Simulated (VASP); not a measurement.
# HgPt (P4/mmm) in VASP: a series of runs

Runs on HgPt. Level: r2SCAN. Tasks: single point.

Program: VASP 6.6.1. These are calculated values, not measurements. Logs are shortened: lines on timing, memory, paths and dates and some standing lists are left out, and cuts for length are marked.

**1. The cell of the first run**

Symmetry: P4/mmm, No. 123, tetragonal system. The conventional cell has a = 2.874 Å, b = 2.874 Å, c = 3.747 Å, α = 90.00°, β = 90.00°, γ = 90.00°. Hg (site symmetry 4/mmm) has 8 Pt at 2.76 Å and 4 Hg at 2.87 Å within 3.6 Å. Pt (site symmetry 4/mmm) has 8 Hg at 2.76 Å and 4 Pt at 2.87 Å within 3.6 Å.

**2. Single point, r2SCAN (15.48 Å³/atom)**

POSCAR reads:

```
HgPt
1.0
    2.8742889459      0.0000000000      0.0000000000
    0.0000000000      2.8742889459      0.0000000000
    0.0000000000      0.0000000000      3.7474427452
Hg Pt
1 1
Direct
    0.0000000000      0.0000000000      0.0000000000
    0.5000000000      0.5000000000      0.5000000000
```

INCAR.step1 reads:

```
ALGO = Normal
EDIFF = 1E-4
ENCUT = 520
GGA = PE
ISMEAR = 0
LASPH = True
LCHARG = False
LREAL = False
LWAVE = True
NBANDS = 18
NELM = 80
PREC = Accurate
SIGMA = 0.1
```

INCAR.step2 reads:

```
ALGO = Normal
EDIFF = 1E-7
ENCUT = 520
ISIF = 2
ISMEAR = 0
ISTART = 1
LASPH = True
LCHARG = True
LELF = True
LMIXTAU = True
LREAL = False
LVHAR = True
LWAVE = False
METAGGA = R2SCAN
NBANDS = 18
NELM = 80
PREC = Accurate
SIGMA = 0.1
```

KPOINTS reads:

```
k-points
0
Gamma
  14 14 12
```

Potentials or basis: VASP PAW PBE potentials, release 64 (Hg, Pt).

The run is started by

```sh
cat potpaw_PBE.64/Hg/POTCAR potpaw_PBE.64/Pt/POTCAR > POTCAR
cp INCAR.step1 INCAR
mpirun -np 1 vasp_std > vasp.out
cp INCAR.step2 INCAR
mpirun -np 1 vasp_std > vasp.out
```

OUTCAR:

```text
EDIFF = 1E-7
   ENCUT = 520
   ISIF = 2
   ISMEAR = 0
   ISTART = 1
   LASPH = True
   LREAL = False
   METAGGA = R2SCAN
   NELM = 80
   PREC = Accurate

 ion  position               nearest neighbor table
   1  0.000  0.000  0.000-   2 2.76   2 2.76   2 2.76   2 2.76   2 2.76   2 2.76   2 2.76   2 2.76

   2  0.500  0.500  0.500-   1 2.76   1 2.76   1 2.76   1 2.76   1 2.76   1 2.76   1 2.76   1 2.76

  LATTYP: Found a simple tetragonal cell.
 ALAT       =     2.8742889459
 C/A-ratio  =     1.3037808014

  Lattice vectors:

 A1 = (   2.8742889459,   0.0000000000,   0.0000000000)
 A2 = (   0.0000000000,   2.8742889459,   0.0000000000)
 A3 = (   0.0000000000,   0.0000000000,   3.7474427452)

Analysis of symmetry for initial positions (statically):
=====================================================================
 Subroutine PRICEL returns:
 Original cell was already a primitive cell.

 Routine SETGRP: Setting up the symmetry group for a
 simple tetragonal supercell.

 Subroutine GETGRP returns: Found 16 space group operations
 (whereof 16 operations were pure point group operations)
 out of a pool of 16 trial point group operations.

The static configuration has the point symmetry D_4h.

Analysis of symmetry for dynamics (positions and initial velocities):
=====================================================================
 Subroutine PRICEL returns:
 Original cell was already a primitive cell.

 Routine SETGRP: Setting up the symmetry group for a
 simple tetragonal supercell.

 Subroutine GETGRP returns: Found 16 space group operations
 (whereof 16 operations were pure point group operations)
 out of a pool of 16 trial point group operations.

The dynamic configuration has the point symmetry D_4h.

 Subroutine INISYM returns: Found 16 space group operations
 (whereof 16 operations are pure point group operations),
 and found     1 'primitive' translations

----------------------------------------------------------------------------------------

                                     Primitive cell

  volume of cell :      30.9596

  direct lattice vectors                    reciprocal lattice vectors
     2.874288946  0.000000000  0.000000000     0.347912134  0.000000000  0.000000000
     0.000000000  2.874288946  0.000000000     0.000000000  0.347912134  0.000000000
     0.000000000  0.000000000  3.747442745     0.000000000  0.000000000  0.266848640

  length of vectors
     2.874288946  2.874288946  3.747442745     0.347912134  0.347912134  0.266848640

  position of ions in fractional coordinates (direct lattice)
     0.000000000  0.000000000  0.000000000
     0.500000000  0.500000000  0.500000000

  ion indices of the primitive-cell ions
   primitive index   ion index
                 1           1
                 2           2

----------------------------------------------------------------------------------------

 KPOINTS: k-points

Automatic generation of k-mesh.
 Grid dimensions read from file:
 generate k-points for:   14   14   12

 Generating k-lattice:

  Cartesian coordinates                     Fractional coordinates (reciprocal lattice)
     0.024850867  0.000000000  0.000000000     0.071428571  0.000000000  0.000000000
     0.000000000  0.024850867  0.000000000     0.000000000  0.071428571  0.000000000
     0.000000000  0.000000000  0.022237387     0.000000000  0.000000000  0.083333333

  Length of vectors
     0.024850867  0.024850867  0.022237387

  Shift w.r.t. Gamma in fractional coordinates (k-lattice)
     0.000000000  0.000000000  0.000000000

 Subroutine IBZKPT returns following result:
 ===========================================

 Found    252 irreducible k-points:

 Following reciprocal coordinates:
            Coordinates               Weight
  0.000000  0.000000  0.000000      1.000000
  0.071429  0.000000  0.000000      4.000000
  0.142857  0.000000  0.000000      4.000000
  0.214286  0.000000  0.000000      4.000000
  0.285714  0.000000  0.000000      4.000000
  0.357143  0.000000  0.000000      4.000000
[... 16 lines left out ...]
  0.285714  0.214286  0.000000      8.000000
  0.357143  0.214286  0.000000      8.000000
 [... further k-points ...]
   k-points           NKPTS =    252   k-points in BZ     NKDIM =    252   number of bands    NBANDS=     18
   number of dos      NEDOS =    301   number of ions     NIONS =      2
   total plane-waves  NPLWV =  16128
   dimension x,y,z NGX =    24 NGY =   24 NGZ =   28
   dimension x,y,z NGXF=    48 NGYF=   48 NGZF=   56
   ions per type =               1   1
   NGX,Y,Z   is equivalent  to a cutoff of  13.88, 13.88, 12.42 a.u.
   NGXF,Y,Z  is equivalent  to a cutoff of  27.76, 27.76, 24.84 a.u.
 SYSTEM =  unknown system
   PREC   = accura    normal or accurate (medium, high low for compatibility)
   ISTART =      1    job   : 0-new  1-cont  2-samecut
   ICHARG =      0    charge: 1-file 2-atom 10-const
   ISPIN  =      1    spin polarized calculation?
   LNONCOLLINEAR =      F non collinear calculations
   LSORBIT =      F    spin-orbit coupling
   LASPH  =      T    aspherical Exc in radial PAW
   ENCUT  =  520.0 eV  38.22 Ry    6.18 a.u.   5.34  5.34  6.97*2*pi/ulx,y,z
   NELM   =     80;   NELMIN=  2; NELMDL=  0     # of ELM steps
   EDIFF  = 0.1E-06   stopping-criterion for ELM
   LREAL  =      F    real-space projection
   EDIFFG = 0.1E-05   stopping-criterion for IOM
   NSW    =      0    number of steps for IOM
   IBRION =     -1    ionic relax: 0-MD 1-quasi-New 2-CG
   NFREE  =      0    steps in history (QN), initial steepest desc. (CG)
   ISIF   =      2    stress and relaxation
   ISYM   =      2    0-nonsym 1-usesym 2-fastsym
   POTIM  = 0.5000    time-step for ionic-motion
   TEBEG  =    0.0;   TEEND  =   0.0 temperature during run
   PSTRESS=    0.0 pullay stress
   NELECT =      22.0000    total number of electrons
   NUPDOWN=      -1.0000    fix difference up-down
   EMIN   =  10.00;   EMAX   =-10.00  energy-range for DOS
   EFERMI =   0.00;   METHOD = LEGACY
   ISMEAR =     0;   SIGMA  =   0.10  broadening in eV -4-tet -1-fermi 0-gaus
   EFERMI_NEDOS =   21; number of points for ismear=-14 and -15
   IALGO  =     38    algorithm
   IMIX   =      4    mixing-type and parameters
     AMIX     =   0.40;   BMIX     =  1.00
     AMIX_MAG =   1.60;   BMIX_MAG =  1.00
  volume/ion in A,a.u.               =      15.48       104.46
  Fermi-wavevector in a.u.,A,eV,Ry     =   1.460889  2.760679 29.037493  2.134196
  Thomas-Fermi vector in A             =   2.577285
   LORBIT       =      0    0 simple, 1 ext, 2 COOP (PROOUT), +10 PAW based schemes
   METAGGA = R2SCAN    functional components
   LHFCALC =     F    Hartree Fock is set to
   AEXX    =    0.0000 exact exchange contribution
   IVDW    =     0    specifies the selected vdW correction
   LEPSILON=     F    determine dielectric tensor
   LRPA    =     F    only Hartree local field effects (RPA)
 non-spin polarized calculation
 Gauss-broadening in eV      SIGMA  =   0.10
  energy-cutoff  :      520.00
  volume of cell :       30.96
 maximum number of plane-waves:       850
 NGX is ok and might be reduce to    24
   NGX = 11   NGY = 11   NGZ = 13

 number of electron      22.0000006 magnetization

 Free energy of the ion-electron system (eV)
  ---------------------------------------------------
  ext. energy  EPLUGINS =         0.00000000
  ---------------------------------------------------
  free energy    TOTEN  =      -100.41418432 eV

  energy without entropy =     -100.41206239  energy(sigma->0) =     -100.41312335

 E-fermi :   8.6912     XC(G=0): -14.3697

 val. band max:        8.6389713126   @ k =   0.5000   0.2857   0.1667
 cond. band min:       8.7107082933   @ k =   0.2857   0.1429   0.4167
 fundamental gap:      0.0717369807
 Fermi energy:         8.6911621338

 k-point     1 :       0.0000    0.0000    0.0000
  band No.  band energies     occupation
      1      -3.3083      2.00000
      2      -1.3506      2.00000
      3      -1.1323      2.00000
      4       0.7569      2.00000
      5       0.7569      2.00000
      6       1.5735      2.00000
[... 10 lines left out ...]
     17      26.3929      0.00000
     18      28.0402      0.00000

 k-point     2 :       0.0714    0.0000    0.0000
  band No.  band energies     occupation
      1      -3.1795      2.00000
      2      -1.2896      2.00000
      3      -1.0660      2.00000
      4       0.7078      2.00000
      5       0.7812      2.00000
      6       1.5282      2.00000
[... 10 lines left out ...]
     17      26.7119      0.00000
     18      27.5122      0.00000

 k-point     3 :       0.1429    0.0000    0.0000
  band No.  band energies     occupation
      1      -2.8066      2.00000
      2      -1.1390      2.00000
      3      -0.8464      2.00000
      4       0.5727      2.00000
      5       0.8507      2.00000
      6       1.4034      2.00000
[... 10 lines left out ...]
     17      26.0324      0.00000
     18      27.4058      0.00000

 k-point     4 :       0.2143    0.0000    0.0000
  band No.  band energies     occupation
      1      -2.2399      2.00000
      2      -0.9287      2.00000
      3      -0.4684      2.00000
      4       0.3836      2.00000
      5       0.9549      2.00000
      6       1.2283      2.00000
[... 10 lines left out ...]
     17      25.0966      0.00000
     18      27.2072      0.00000

 k-point     5 :       0.2857    0.0000    0.0000
  band No.  band energies     occupation
      1      -1.6067      2.00000
      2      -0.6274      2.00000
      3       0.0369      2.00000
      4       0.1816      2.00000
      5       1.0402      2.00000
      6       1.0763      2.00000
[... 10 lines left out ...]
     17      24.9062      0.00000
     18      26.7761      0.00000

 k-point     6 :       0.3571    0.0000    0.0000
  band No.  band energies     occupation
      1      -1.1332      2.00000
      2      -0.2033      2.00000
      3       0.0062      2.00000
      4       0.6738      2.00000
      5       0.8762      2.00000
      6       1.1916      2.00000
[... 10 lines left out ...]
     17      23.7499      0.00000
     18      26.1625      0.00000

 k-point     7 :       0.4286    0.0000    0.0000
  band No.  band energies     occupation
      1      -0.8967      2.00000
      2      -0.1118      2.00000
      3       0.1684      2.00000
      4       0.7656      2.00000
      5       1.2753      2.00000
      6       1.3915      2.00000
[... 10 lines left out ...]
     17      25.2101      0.00000
     18      25.5133      0.00000

 k-point     8 :       0.5000    0.0000    0.0000
  band No.  band energies     occupation
      1      -0.8257      2.00000
      2      -0.1533      2.00000
      3       0.3052      2.00000
      4       0.7266      2.00000
      5       1.3059      2.00000
      6       1.7660      2.00000
[... 10 lines left out ...]
     17      25.2637      0.00000
     18      26.5428      0.00000
[... 229 lines left out ...]
     17      23.6984      0.00000
     18      25.2039      0.00000

 k-point    20 :       0.4286    0.1429    0.0000
  band No.  band energies     occupation
      1      -0.4265      2.00000
      2      -0.2585      2.00000
      3      -0.0670      2.00000
      4       0.1368      2.00000
      5       0.6567      2.00000
      6       2.3213      2.00000
[... 10 lines left out ...]
     17      22.0244      0.00000
     18      24.1250      0.00000

 k-point    21 :       0.5000    0.1429    0.0000
  band No.  band energies     occupation
      1      -0.3012      2.00000
      2      -0.2917      2.00000
      3      -0.1000      2.00000
      4       0.1545      2.00000
      5       0.6420      2.00000
      6       2.8103      2.00000
[... 10 lines left out ...]
     17      22.3302      0.00000
     18      23.5604      0.00000

 k-point    22 :       0.2143    0.2143    0.0000
  band No.  band energies     occupation
      1      -1.3152      2.00000
      2      -0.3326      2.00000
      3      -0.2311      2.00000
      4       0.0822      2.00000
      5       0.6006      2.00000
      6       0.9839      2.00000
[... 10 lines left out ...]
     17      26.0383      0.00000
     18      26.4085      0.00000

 k-point    23 :       0.2857    0.2143    0.0000
  band No.  band energies     occupation
      1      -0.9101      2.00000
      2      -0.2291      2.00000
      3      -0.1103      2.00000
      4       0.1246      2.00000
      5       0.4273      2.00000
      6       1.1968      2.00000
[... 10 lines left out ...]
     17      24.9829      0.00000
     18      25.1475      0.00000

 k-point    24 :       0.3571    0.2143    0.0000
  band No.  band energies     occupation
      1      -0.6903      2.00000
      2      -0.2880      2.00000
      3      -0.1359      2.00000
      4       0.2768      2.00000
      5       0.2809      2.00000
      6       1.9589      2.00000
[... 10 lines left out ...]
     17      23.4241      0.00000
     18      23.8053      0.00000

 [... further k-points ...]

------------------------ aborting loop because EDIFF is reached ----------------------------------------

  FORCE on cell =-STRESS in cart. coord.  units (eV):
  Direction    XX          YY          ZZ          XY          YZ          ZX
  --------------------------------------------------------------------------------------
  -------------------------------------------------------------------------------------
  Total        6.3340870      6.3340870      6.4509339      0.0000000      0.0000000      0.0000000
  in kB      327.7923048    327.7923048    333.8391908      0.0000000      0.0000000      0.0000000
  external PRESSURE =     329.8079335 kB  Pullay stress =       0.0000000 kB

 VOLUME and BASIS-vectors are now :
 -----------------------------------------------------------------------------
  energy-cutoff  :      520.00
  volume of cell :       30.96
      direct lattice vectors                 reciprocal lattice vectors
     2.874288946  0.000000000  0.000000000     0.347912134  0.000000000  0.000000000
     0.000000000  2.874288946  0.000000000     0.000000000  0.347912134  0.000000000
     0.000000000  0.000000000  3.747442745     0.000000000  0.000000000  0.266848640

 POSITION                                       TOTAL-FORCE (eV/Angst)
 -----------------------------------------------------------------------------------
      0.00000      0.00000      0.00000         0.000000      0.000000      0.000000
      1.43714      1.43714      1.87372         0.000000      0.000000      0.000000
 -----------------------------------------------------------------------------------
    total drift:                                0.000000      0.000000     -0.000000

  FREE ENERGIE OF THE ION-ELECTRON SYSTEM (eV)
  ---------------------------------------------------
  free  energy   TOTEN  =      -100.4141843166 eV

  energy  without entropy=     -100.4120623910  energy(sigma->0) =     -100.41312335
```

It took 5.4 min on 1 thread of Intel Xeon Platinum 8259CL at 2.50GHz (Skylake/Cascade Lake), shared host; peak memory 0.27 GiB.

What came out:

* Free energy: -100.4142 eV
* Pressure: 33.0 GPa
* Band gap on the k mesh: zero (bands 11 and 12 overlap by 4.50 eV)

Stress tensor (GPa, compression positive):
```
32.78  0.00  0.00
 0.00 32.78  0.00
 0.00  0.00 33.38
```

Caveat: the cell stands under pressure; the PAW data sets were made with another functional, which shifts forces and pressure a little; spin-orbit coupling is left out, which moves the levels of the heavy elements.

**3. Single point, r2SCAN (16.01 Å³/atom)**

This run uses another cell than the first one, of 16.01 Å³/atom.

POSCAR reads:

```
HgPt
1.0
    2.9083390872      0.0000000000      0.0000000000
    0.0000000000      2.9083390872      0.0000000000
    0.0000000000      0.0000000000      3.7849879004
Hg Pt
1 1
Direct
    0.0000000000      0.0000000000      0.0000000000
    0.5000000000      0.5000000000      0.5000000000
```

INCAR.step1 reads:

```
  ALGO = Normal
  EDIFF = 1E-4
  ENCUT = 520
  GGA = PE
  ISMEAR = 0
  LASPH = True
  LCHARG = False
  LREAL = False
  LWAVE = True
  NBANDS = 18
  NELM = 100
  PREC = Accurate
  SIGMA = 0.1
```

INCAR.step2 reads:

```
  ALGO = Normal
  EDIFF = 1E-6
  ENCUT = 520
  ISIF = 2
  ISMEAR = 0
  ISTART = 1
  LASPH = True
  LCHARG = True
  LELF = True
  LMIXTAU = True
  LREAL = False
  LVHAR = True
  LWAVE = False
  METAGGA = R2SCAN
  NBANDS = 18
  NELM = 100
  PREC = Accurate
  SIGMA = 0.1
```

KPOINTS is that of step 2.

Potentials or basis: VASP PAW PBE potentials, release 64 (Hg, Pt).

The run is started by

```sh
cat potpaw_PBE.64/Hg/POTCAR potpaw_PBE.64/Pt/POTCAR > POTCAR
cp INCAR.step1 INCAR
mpirun -np 1 vasp_std > vasp.out
cp INCAR.step2 INCAR
mpirun -np 1 vasp_std > vasp.out
```

OUTCAR:

```text
EDIFF = 1E-6
   ENCUT = 520
   ISIF = 2
   ISMEAR = 0
   ISTART = 1
   LASPH = True
   LREAL = False
   METAGGA = R2SCAN
   NELM = 100
   PREC = Accurate

 ion  position               nearest neighbor table
   1  0.000  0.000  0.000-   2 2.79   2 2.79   2 2.79   2 2.79   2 2.79   2 2.79   2 2.79   2 2.79

   2  0.500  0.500  0.500-   1 2.79   1 2.79   1 2.79   1 2.79   1 2.79   1 2.79   1 2.79   1 2.79

  LATTYP: Found a simple tetragonal cell.
 ALAT       =     2.9083390872
[... 696 lines left out ...]
------------------------ aborting loop because EDIFF is reached ----------------------------------------

  FORCE on cell =-STRESS in cart. coord.  units (eV):
  Direction    XX          YY          ZZ          XY          YZ          ZX
  --------------------------------------------------------------------------------------
  -------------------------------------------------------------------------------------
  Total        4.4870995      4.4870995      4.5992200      0.0000000      0.0000000      0.0000000
  in kB      224.5544732    224.5544732    230.1654823      0.0000000      0.0000000      0.0000000
  external PRESSURE =     226.4248096 kB  Pullay stress =       0.0000000 kB

 VOLUME and BASIS-vectors are now :
 -----------------------------------------------------------------------------
  energy-cutoff  :      520.00
  volume of cell :       32.02
      direct lattice vectors                 reciprocal lattice vectors
     2.908339087  0.000000000  0.000000000     0.343838861  0.000000000  0.000000000
     0.000000000  2.908339087  0.000000000     0.000000000  0.343838861  0.000000000
     0.000000000  0.000000000  3.784987900     0.000000000  0.000000000  0.264201637

 POSITION                                       TOTAL-FORCE (eV/Angst)
 -----------------------------------------------------------------------------------
      0.00000      0.00000      0.00000         0.000000      0.000000      0.000000
      1.45417      1.45417      1.89249         0.000000      0.000000      0.000000
 -----------------------------------------------------------------------------------
    total drift:                                0.000000      0.000000     -0.000000

  FREE ENERGIE OF THE ION-ELECTRON SYSTEM (eV)
  ---------------------------------------------------
  free  energy   TOTEN  =      -100.5967217127 eV

  energy  without entropy=     -100.5943709991  energy(sigma->0) =     -100.59554636
```

OUTCAR.step1:

```text
EDIFF = 1E-4
   ENCUT = 520
   GGA = PE
   ISMEAR = 0
   LASPH = True
[... 727 lines left out ...]
 -----------------------------------------------------------------------------------
      0.00000      0.00000      0.00000         0.000000      0.000000      0.000000
      1.45417      1.45417      1.89249         0.000000      0.000000      0.000000
 -----------------------------------------------------------------------------------
    total drift:                                0.000000      0.000000     -0.000000

  FREE ENERGIE OF THE ION-ELECTRON SYSTEM (eV)
  ---------------------------------------------------
  free  energy   TOTEN  =        -5.8343156961 eV

  energy  without entropy=       -5.8319251152  energy(sigma->0) =       -5.83312041
```

It took 4.9 min on 1 thread of Intel Xeon Platinum 8259CL at 2.50GHz (Skylake/Cascade Lake), shared host; peak memory 0.27 GiB.

Results:

| Quantity | Value |
| --- | --- |
| Free energy | -100.5967 eV |
| Pressure | 22.6 GPa |
| Band gap on the k mesh | zero (bands 11 and 12 overlap by 4.35 eV) |

Caveat: the cell stands under pressure; the PAW data sets were made with another functional, which shifts forces and pressure a little; spin-orbit coupling is left out, which moves the levels of the heavy elements.

(Continued in part 2 of 2.)

The gap in the log of VASP goes by the Fermi energy; the results here count the filled bands.